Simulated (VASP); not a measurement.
# Cs11Br8O2 (a cell with a defect) in VASP: further runs

The runs below take Cs11Br8O2 (a cell with a defect) through single point, with PBE.

Everything below comes from runs of VASP 6.6.1. Logs are shortened: lines on timing, memory, paths and dates and some standing lists are left out, and cuts for length are marked.

### Step 1. The structure

The cell holds a defect, 21 atoms: a = 9.858 Å, b = 9.858 Å, c = 9.858 Å, α = 88.58°, β = 88.58°, γ = 88.58°.

### Step 2. Single point, PBE

Contents of INCAR:

```
ALGO = Fast
EDIFF = 1E-6
ENCUT = 520
GGA = PE
ISIF = 2
ISMEAR = -1
LASPH = T
LCHARG = F
LREAL = Auto
LWAVE = F
NBANDS = 100
NELECT = 168.0
NELM = 100
PREC = Accurate
SIGMA = 0.05
```

Contents of KPOINTS:

```
k-points
0
Gamma
  1 1 1
```

Contents of POSCAR:

```
Cs11Br8O2
1.0
    6.8834980000      3.9741890000      5.8311960000
   -6.8834980000      3.9741890000      5.8311960000
    0.0000000000     -7.9483790000      5.8311960000
Cs Br O
11 8 2
Direct
    0.0952067264      0.7919600341      1.0427117756
    0.3712606168      0.5333584340      0.7977761354
    0.3427624822      0.5130247530      0.3659689877
    0.0352559808      1.0615219869      0.3426865949
    0.3839177162      0.1374587210      0.4820540769
    0.5976926914      0.7346579378      0.5252785775
    0.7348764213      0.3892817832      0.5509698481
    1.0176878709      0.0352658523      0.8050870629
    0.6330689166      0.4834938024      0.0954699412
    0.6417846473      0.9212355893     -0.0412740974
    0.9876899942      0.2986217327      0.0239855089
    0.0916377229      0.3954222232      0.5680237794
    0.2391119725      0.8481918327      0.6769997785
    0.6378054033      0.2591752359      0.8407589257
    0.8308724374      0.6043306413      0.8496283693
    0.2756631441      0.2649418509      0.1583425280
    0.3890204879      0.7971705303      0.2179120166
    0.7374631267      0.0440075609      0.5209379435
    0.8282774271      0.6171638334      0.2601608149
   -0.0734968151      0.0492895938      0.1202252594
    0.5212453966      0.5157685300      0.5296286627
```

Potentials or basis: VASP PAW PBE potentials, release 64 (Cs_sv, Br, O).

Run with:

```bash
cat potpaw_PBE.64/Cs_sv/POTCAR potpaw_PBE.64/Br/POTCAR potpaw_PBE.64/O/POTCAR > POTCAR
mpirun -np 1 vasp_gam > vasp.out
```

OUTCAR:

```text
EDIFF = 1E-6
   ENCUT = 520
   GGA = PE
   ISIF = 2
   ISMEAR = -1
   LASPH = T
   LREAL = Auto
   NELECT = 168.0
   NELM = 100
   PREC = Accurate

 ion  position               nearest neighbor table
   1  0.095  0.792  0.043-
   2  0.371  0.533  0.798-
   3  0.343  0.513  0.366-  21 2.42
   4  0.035  0.062  0.343-  20 2.47
   5  0.384  0.137  0.482-
   6  0.598  0.735  0.525-  21 2.30
   7  0.735  0.389  0.551-  21 2.43
   8  0.018  0.035  0.805-
   9  0.633  0.483  0.095-  19 2.91
  10  0.642  0.921  0.959-
  11  0.988  0.299  0.024-
  12  0.092  0.395  0.568-
  13  0.239  0.848  0.677-
  14  0.638  0.259  0.841-
  15  0.831  0.604  0.850-
  16  0.276  0.265  0.158-
  17  0.389  0.797  0.218-
  18  0.737  0.044  0.521-
  19  0.828  0.617  0.260-   9 2.91
  20  0.927  0.049  0.120-   4 2.47
  21  0.521  0.516  0.530-   6 2.30   3 2.42   7 2.43

  LATTYP: Found a trigonal (rhomboedric) cell.
 ALAT       =     9.8579698576
 COS(alpha) =     0.0248455544

  Lattice vectors:

 A1 = (   6.8834980000,   3.9741890000,   5.8311960000)
 A2 = (  -6.8834980000,   3.9741890000,   5.8311960000)
 A3 = (   0.0000000000,  -7.9483790000,   5.8311960000)

Analysis of symmetry for initial positions (statically):
=====================================================================
 Subroutine PRICEL returns:
 Original cell was already a primitive cell.

 Routine SETGRP: Setting up the symmetry group for a
 trigonal (rhombohedral) supercell.

 Subroutine GETGRP returns: Found  1 space group operations
 (whereof  1 operations were pure point group operations)
 out of a pool of 12 trial point group operations.

The static configuration has the point symmetry C_1 .

Analysis of symmetry for dynamics (positions and initial velocities):
=====================================================================
 Subroutine PRICEL returns:
 Original cell was already a primitive cell.

 Routine SETGRP: Setting up the symmetry group for a
 trigonal (rhombohedral) supercell.

 Subroutine GETGRP returns: Found  1 space group operations
 (whereof  1 operations were pure point group operations)
 out of a pool of 12 trial point group operations.

The dynamic configuration has the point symmetry C_1 .

 Subroutine INISYM returns: Found  1 space group operations
 (whereof  1 operations are pure point group operations),
 and found     1 'primitive' translations

----------------------------------------------------------------------------------------

                                     Primitive cell

  volume of cell :     957.1205

  direct lattice vectors                    reciprocal lattice vectors
     6.883498000  3.974189000  5.831196000     0.072637488  0.041937274  0.057163804
    -6.883498000  3.974189000  5.831196000    -0.072637488  0.041937274  0.057163804
     0.000000000 -7.948379000  5.831196000     0.000000000 -0.083874548  0.057163797

  length of vectors
     9.857969858  9.857969858  9.857970152     0.101501921  0.101501921  0.101501919

  position of ions in fractional coordinates (direct lattice)
     0.095206726  0.791960034  0.042711776
     0.371260617  0.533358434  0.797776135
     0.342762482  0.513024753  0.365968988
     0.035255981  0.061521987  0.342686595
     0.383917716  0.137458721  0.482054077
     0.597692691  0.734657938  0.525278578
[... 13 lines left out ...]
     0.926503185  0.049289594  0.120225259
     0.521245397  0.515768530  0.529628663

  ion indices of the primitive-cell ions
   primitive index   ion index
                 1           1
                 2           2
                 3           3
                 4           4
                 5           5
                 6           6
[... 13 lines left out ...]
                20          20
                21          21

----------------------------------------------------------------------------------------

 KPOINTS: k-points

Automatic generation of k-mesh.
 Grid dimensions read from file:
 generate k-points for:    1    1    1

 Generating k-lattice:

  Cartesian coordinates                     Fractional coordinates (reciprocal lattice)
     0.072637488  0.041937274  0.057163804     1.000000000 -0.000000000  0.000000000
    -0.072637488  0.041937274  0.057163804    -0.000000000  1.000000000  0.000000000
     0.000000000 -0.083874548  0.057163797     0.000000000  0.000000000  1.000000000

  Length of vectors
     0.101501921  0.101501921  0.101501919

  Shift w.r.t. Gamma in fractional coordinates (k-lattice)
     0.000000000  0.000000000  0.000000000

 Subroutine IBZKPT returns following result:
 ===========================================

 Found      1 irreducible k-points:

 Following reciprocal coordinates:
            Coordinates               Weight
  0.000000  0.000000  0.000000      1.000000
   k-points           NKPTS =      1   k-points in BZ     NKDIM =      1   number of bands    NBANDS=    100
   number of dos      NEDOS =    301   number of ions     NIONS =     21
   total plane-waves  NPLWV = 512000
   dimension x,y,z NGX =    80 NGY =   80 NGZ =   80
   dimension x,y,z NGXF=   160 NGYF=  160 NGZF=  160
   ions per type =              11   8   2
   NGX,Y,Z   is equivalent  to a cutoff of  13.49, 13.49, 13.49 a.u.
   NGXF,Y,Z  is equivalent  to a cutoff of  26.98, 26.98, 26.98 a.u.
 SYSTEM =  unknown system
   PREC   = accura    normal or accurate (medium, high low for compatibility)
   ISTART =      0    job   : 0-new  1-cont  2-samecut
   ICHARG =      2    charge: 1-file 2-atom 10-const
   ISPIN  =      1    spin polarized calculation?
   LNONCOLLINEAR =      F non collinear calculations
   LSORBIT =      F    spin-orbit coupling
   LASPH  =      T    aspherical Exc in radial PAW
   ENCUT  =  520.0 eV  38.22 Ry    6.18 a.u.  18.33 18.33 18.33*2*pi/ulx,y,z
   NELM   =    100;   NELMIN=  2; NELMDL= -5     # of ELM steps
   EDIFF  = 0.1E-05   stopping-criterion for ELM
   LREAL  =      T    real-space projection
   EDIFFG = 0.1E-04   stopping-criterion for IOM
   NSW    =      0    number of steps for IOM
   IBRION =     -1    ionic relax: 0-MD 1-quasi-New 2-CG
   NFREE  =      0    steps in history (QN), initial steepest desc. (CG)
   ISIF   =      2    stress and relaxation
   ISYM   =      2    0-nonsym 1-usesym 2-fastsym
   POTIM  = 0.5000    time-step for ionic-motion
   TEBEG  =    0.0;   TEEND  =   0.0 temperature during run
   PSTRESS=    0.0 pullay stress
   NELECT =     168.0000    total number of electrons
   NUPDOWN=      -1.0000    fix difference up-down
   EMIN   =  10.00;   EMAX   =-10.00  energy-range for DOS
   EFERMI =   0.00;   METHOD = LEGACY
   ISMEAR =    -1;   SIGMA  =   0.05  broadening in eV -4-tet -1-fermi 0-gaus
   EFERMI_NEDOS =   21; number of points for ismear=-14 and -15
   IALGO  =     68    algorithm
   IMIX   =      4    mixing-type and parameters
     AMIX     =   0.40;   BMIX     =  1.00
     AMIX_MAG =   1.60;   BMIX_MAG =  1.00
  volume/ion in A,a.u.               =      45.58       307.57
  Fermi-wavevector in a.u.,A,eV,Ry     =   0.916619  1.732160 11.431494  0.840191
  Thomas-Fermi vector in A             =   2.041495
   LORBIT       =      0    0 simple, 1 ext, 2 COOP (PROOUT), +10 PAW based schemes
   GGA     = PE    functional components
   LHFCALC =     F    Hartree Fock is set to
   AEXX    =    0.0000 exact exchange contribution
   IVDW    =     0    specifies the selected vdW correction
   LEPSILON=     F    determine dielectric tensor
   LRPA    =     F    only Hartree local field effects (RPA)
 non-spin polarized calculation
 RMM-DIIS sequential band-by-band and
  energy-cutoff  :      520.00
  volume of cell :      957.12
 maximum number of plane-waves:     12896
 NGX is ok and might be reduce to    80
   NGX = 37   NGY = 37   NGZ = 37

 number of electron     168.0000001 magnetization

 Free energy of the ion-electron system (eV)
  ---------------------------------------------------
  ext. energy  EPLUGINS =         0.00000000
  ---------------------------------------------------
  free energy    TOTEN  =       -58.77509206 eV

  energy without entropy =      -58.77507890  energy(sigma->0) =      -58.77508548

 E-fermi :   1.7600     XC(G=0):  -7.1155

 val. band max:        1.1407044997   @ k =   0.0000   0.0000   0.0000
 cond. band min:       2.3716181756   @ k =   0.0000   0.0000   0.0000
 fundamental gap:      1.2309136759
 Fermi energy:         1.7600493773

 k-point     1 :       0.0000    0.0000    0.0000
  band No.  band energies     occupation
      1     -21.8583      2.00000
      2     -21.7062      2.00000
      3     -21.6091      2.00000
      4     -21.5011      2.00000
      5     -21.4308      2.00000
      6     -21.2363      2.00000
[... 88 lines left out ...]
     95       4.4550      0.00000
     96       4.5086      0.00000
 [bands above 96 left out]

------------------------ aborting loop because EDIFF is reached ----------------------------------------

  FORCE on cell =-STRESS in cart. coord.  units (eV):
  Direction    XX          YY          ZZ          XY          YZ          ZX
  --------------------------------------------------------------------------------------
  -------------------------------------------------------------------------------------
  Total       17.6732775     16.1260996     21.2161446     -2.8126503      3.0688726     -0.0314185
  in kB       29.5842827     26.9943757     35.5148853     -4.7082518      5.1371566     -0.0525931
  external PRESSURE =      30.6978479 kB  Pullay stress =       0.0000000 kB

 VOLUME and BASIS-vectors are now :
 -----------------------------------------------------------------------------
  energy-cutoff  :      520.00
  volume of cell :      957.12
      direct lattice vectors                 reciprocal lattice vectors
     6.883498000  3.974189000  5.831196000     0.072637488  0.041937274  0.057163804
    -6.883498000  3.974189000  5.831196000    -0.072637488  0.041937274  0.057163804
     0.000000000 -7.948379000  5.831196000     0.000000000 -0.083874548  0.057163797

 POSITION                                       TOTAL-FORCE (eV/Angst)
 -----------------------------------------------------------------------------------
     -4.79610      3.18628      5.42230        -0.170263     -0.786116     -0.071699
     -1.11580     -2.74590      9.92700         0.310627      0.288930     -0.513469
     -1.17200      0.49220      7.12430        -0.827534     -0.232144     -1.019689
     -0.18080     -2.33919      2.56260         0.186319     -0.329762      0.079660
      1.69650     -1.75950      5.85120         0.190064     -0.005551      0.231642
     -0.94280      1.11990     10.83220        -0.962120      1.231481      1.750338
[... 13 lines left out ...]
      6.03830      2.92239      6.39110         0.349327      1.067080     -0.973174
      0.03770     -0.08840      9.13540         0.085235     -2.106231     -1.199849
 -----------------------------------------------------------------------------------
    total drift:                                0.003667      0.000254     -0.002605

  FREE ENERGIE OF THE ION-ELECTRON SYSTEM (eV)
  ---------------------------------------------------
  free  energy   TOTEN  =       -58.7750920639 eV

  energy  without entropy=      -58.7750789044  energy(sigma->0) =      -58.77508548
```

It took 2 min on 1 thread of AMD EPYC 9R14 (Zen 4), shared host; peak memory 0.97 GiB.

Results:

* Free energy: -58.7751 eV
* Largest force: 2.426 eV/Å
* Band gap on the k mesh: 1.23 eV, direct

Forces in eV/Å, atoms in the order of the input:
```
Cs  -0.170 -0.786 -0.072
Cs   0.311  0.289 -0.513
Cs  -0.828 -0.232 -1.020
Cs   0.186 -0.330  0.080
Cs   0.190 -0.006  0.232
Cs  -0.962  1.231  1.750
Cs   1.512  0.546  0.484
Cs  -1.200  0.220 -0.392
Cs  -0.396 -0.459 -1.461
Cs   0.017 -0.144  0.517
Cs  -0.849 -0.171 -0.073
Br   0.585 -0.472  0.168
Br   0.707  0.312  0.096
Br   0.055 -0.681 -0.149
Br  -0.349  0.447  0.246
Br   0.714  0.368  0.152
Br  -0.331  0.855  0.273
Br  -0.078 -0.149  0.215
Br   0.451  0.201  1.641
O    0.349  1.067 -0.973
O    0.085 -2.106 -1.200
```

Levels at points of the mesh, in eV from the valence-band top:
| k point | band 81 | band 82 | band 83 | band 84 | band 85 | band 86 | band 87 | band 88 |
| --- | --- | --- | --- | --- | --- | --- | --- | --- |
| (0.00, 0.00, 0.00) | -0.24 | -0.15 | -0.11 | 0.00 | 1.23 | 2.43 | 2.64 | 2.73 |

Caveat: the cell carries a net charge on a neutralising background, which shifts energy and pressure; the cell is charged against a uniform background, so pressure and absolute levels hang on convention; spin-orbit coupling is left out, which moves the levels of the heavy elements.

### Step 3. Single point, PBE

Contents of INCAR:

```
SYSTEM = Cs11Br8O2
  ALGO = Fast
  EDIFF = 1E-6
  ENCUT = 520
  GGA = PE
  ISIF = 2
  ISMEAR = -1
  LASPH = .TRUE.
  LCHARG = .FALSE.
  LREAL = Auto
  LWAVE = .FALSE.
  NBANDS = 100
  NELECT = 168.0
  NELM = 100
  PREC = Accurate
  SIGMA = 0.05
```

Contents of KPOINTS:

```
k-points
0
G
  1 1 1
  0 0 0
```

Contents of POSCAR:

```
Cs11Br8O2
1.0
    6.8834980000      3.9741890000      5.8311960000
   -6.8834980000      3.9741890000      5.8311960000
    0.0000000000     -7.9483790000      5.8311960000
Cs Br O
11 8 2
Direct
    0.1131917631      0.7740912069      1.1001652311
    0.3960193040      0.4324687952      0.7408640542
    0.2526449978      0.5485120119      0.3942752824
    0.0616998203      1.1018976964      0.2460446905
    0.4217496711      0.1533250998      0.4467396219
    0.5987984011      0.7375941122      0.5607654625
    0.7992339505      0.3946867276      0.6146619865
    0.8949995832      0.0293495896      0.7061739651
    0.5837569166      0.5295402959      0.1592719139
    0.7679357381      0.9119322933      0.0743690068
    0.8893970384      0.3651287086      0.0215418042
    0.1057525732      0.2403353100      0.5814919820
    0.2802272344      0.8329258769      0.5870984323
    0.6173617490      0.2262379338      0.9310105343
    0.7386707918      0.6661495243      0.8561395282
    0.2558705189      0.2760056304      0.0377154061
    0.4299538721      0.8390772568      0.2626786610
    0.7512423066      0.0591813806      0.3679966574
    0.9401234219      0.5873957826      0.3743719342
   -0.0215753170     -0.0116094537      0.0338707363
    0.5362268689      0.4382970082      0.4708056917
```

Potentials or basis: VASP PAW PBE potentials, release 64 (Cs_sv, Br, O).

Run with:

```bash
cat potpaw_PBE.64/Cs_sv/POTCAR potpaw_PBE.64/Br/POTCAR potpaw_PBE.64/O/POTCAR > POTCAR
mpirun -np 1 vasp_gam > vasp.out
```

Run time: 2 min. Hardware: 1 thread of AMD EPYC 9R14 (Zen 4), shared host; peak memory 0.96 GiB.

The run converged. Its results:

```
Free energy            : -59.3373 eV
Largest force          : 3.077 eV/Å
Band gap on the k mesh : 1.15 eV, direct
```

Forces on the atoms (eV/Å):
```
Cs   0.503  0.430 -0.143
Cs  -0.046  0.095 -0.087
Cs   0.926  0.283  0.501
Cs   0.347 -0.178  0.843
Cs   0.050  0.342  0.137
Cs   0.203  0.608 -0.360
Cs  -0.623  0.000 -0.660
Cs   0.573 -0.724 -0.051
Cs  -0.134 -0.795  0.156
Cs  -1.551 -1.798 -1.957
Cs   0.623  0.214  0.499
Br   0.001  0.386  0.604
Br  -0.446 -0.849  0.065
Br   0.177  0.301 -0.298
Br   0.544 -0.092 -0.187
Br  -0.547  0.240  0.464
Br   0.038  0.437 -0.529
Br  -0.192 -0.656  0.501
Br  -0.922  0.189 -0.732
O    0.749  1.918  1.046
O   -0.273 -0.350  0.189
```

Levels at points of the mesh, in eV from the valence-band top:
| k point | band 81 | band 82 | band 83 | band 84 | band 85 | band 86 | band 87 | band 88 |
| --- | --- | --- | --- | --- | --- | --- | --- | --- |
| (0.00, 0.00, 0.00) | -0.13 | -0.09 | -0.01 | 0.00 | 1.15 | 2.39 | 2.43 | 2.57 |

Caveat: the cell carries a net charge on a neutralising background, which shifts energy and pressure; the cell is charged against a uniform background, so pressure and absolute levels hang on convention; spin-orbit coupling is left out, which moves the levels of the heavy elements. As with any semilocal functional, this PBE gap is likely too small.
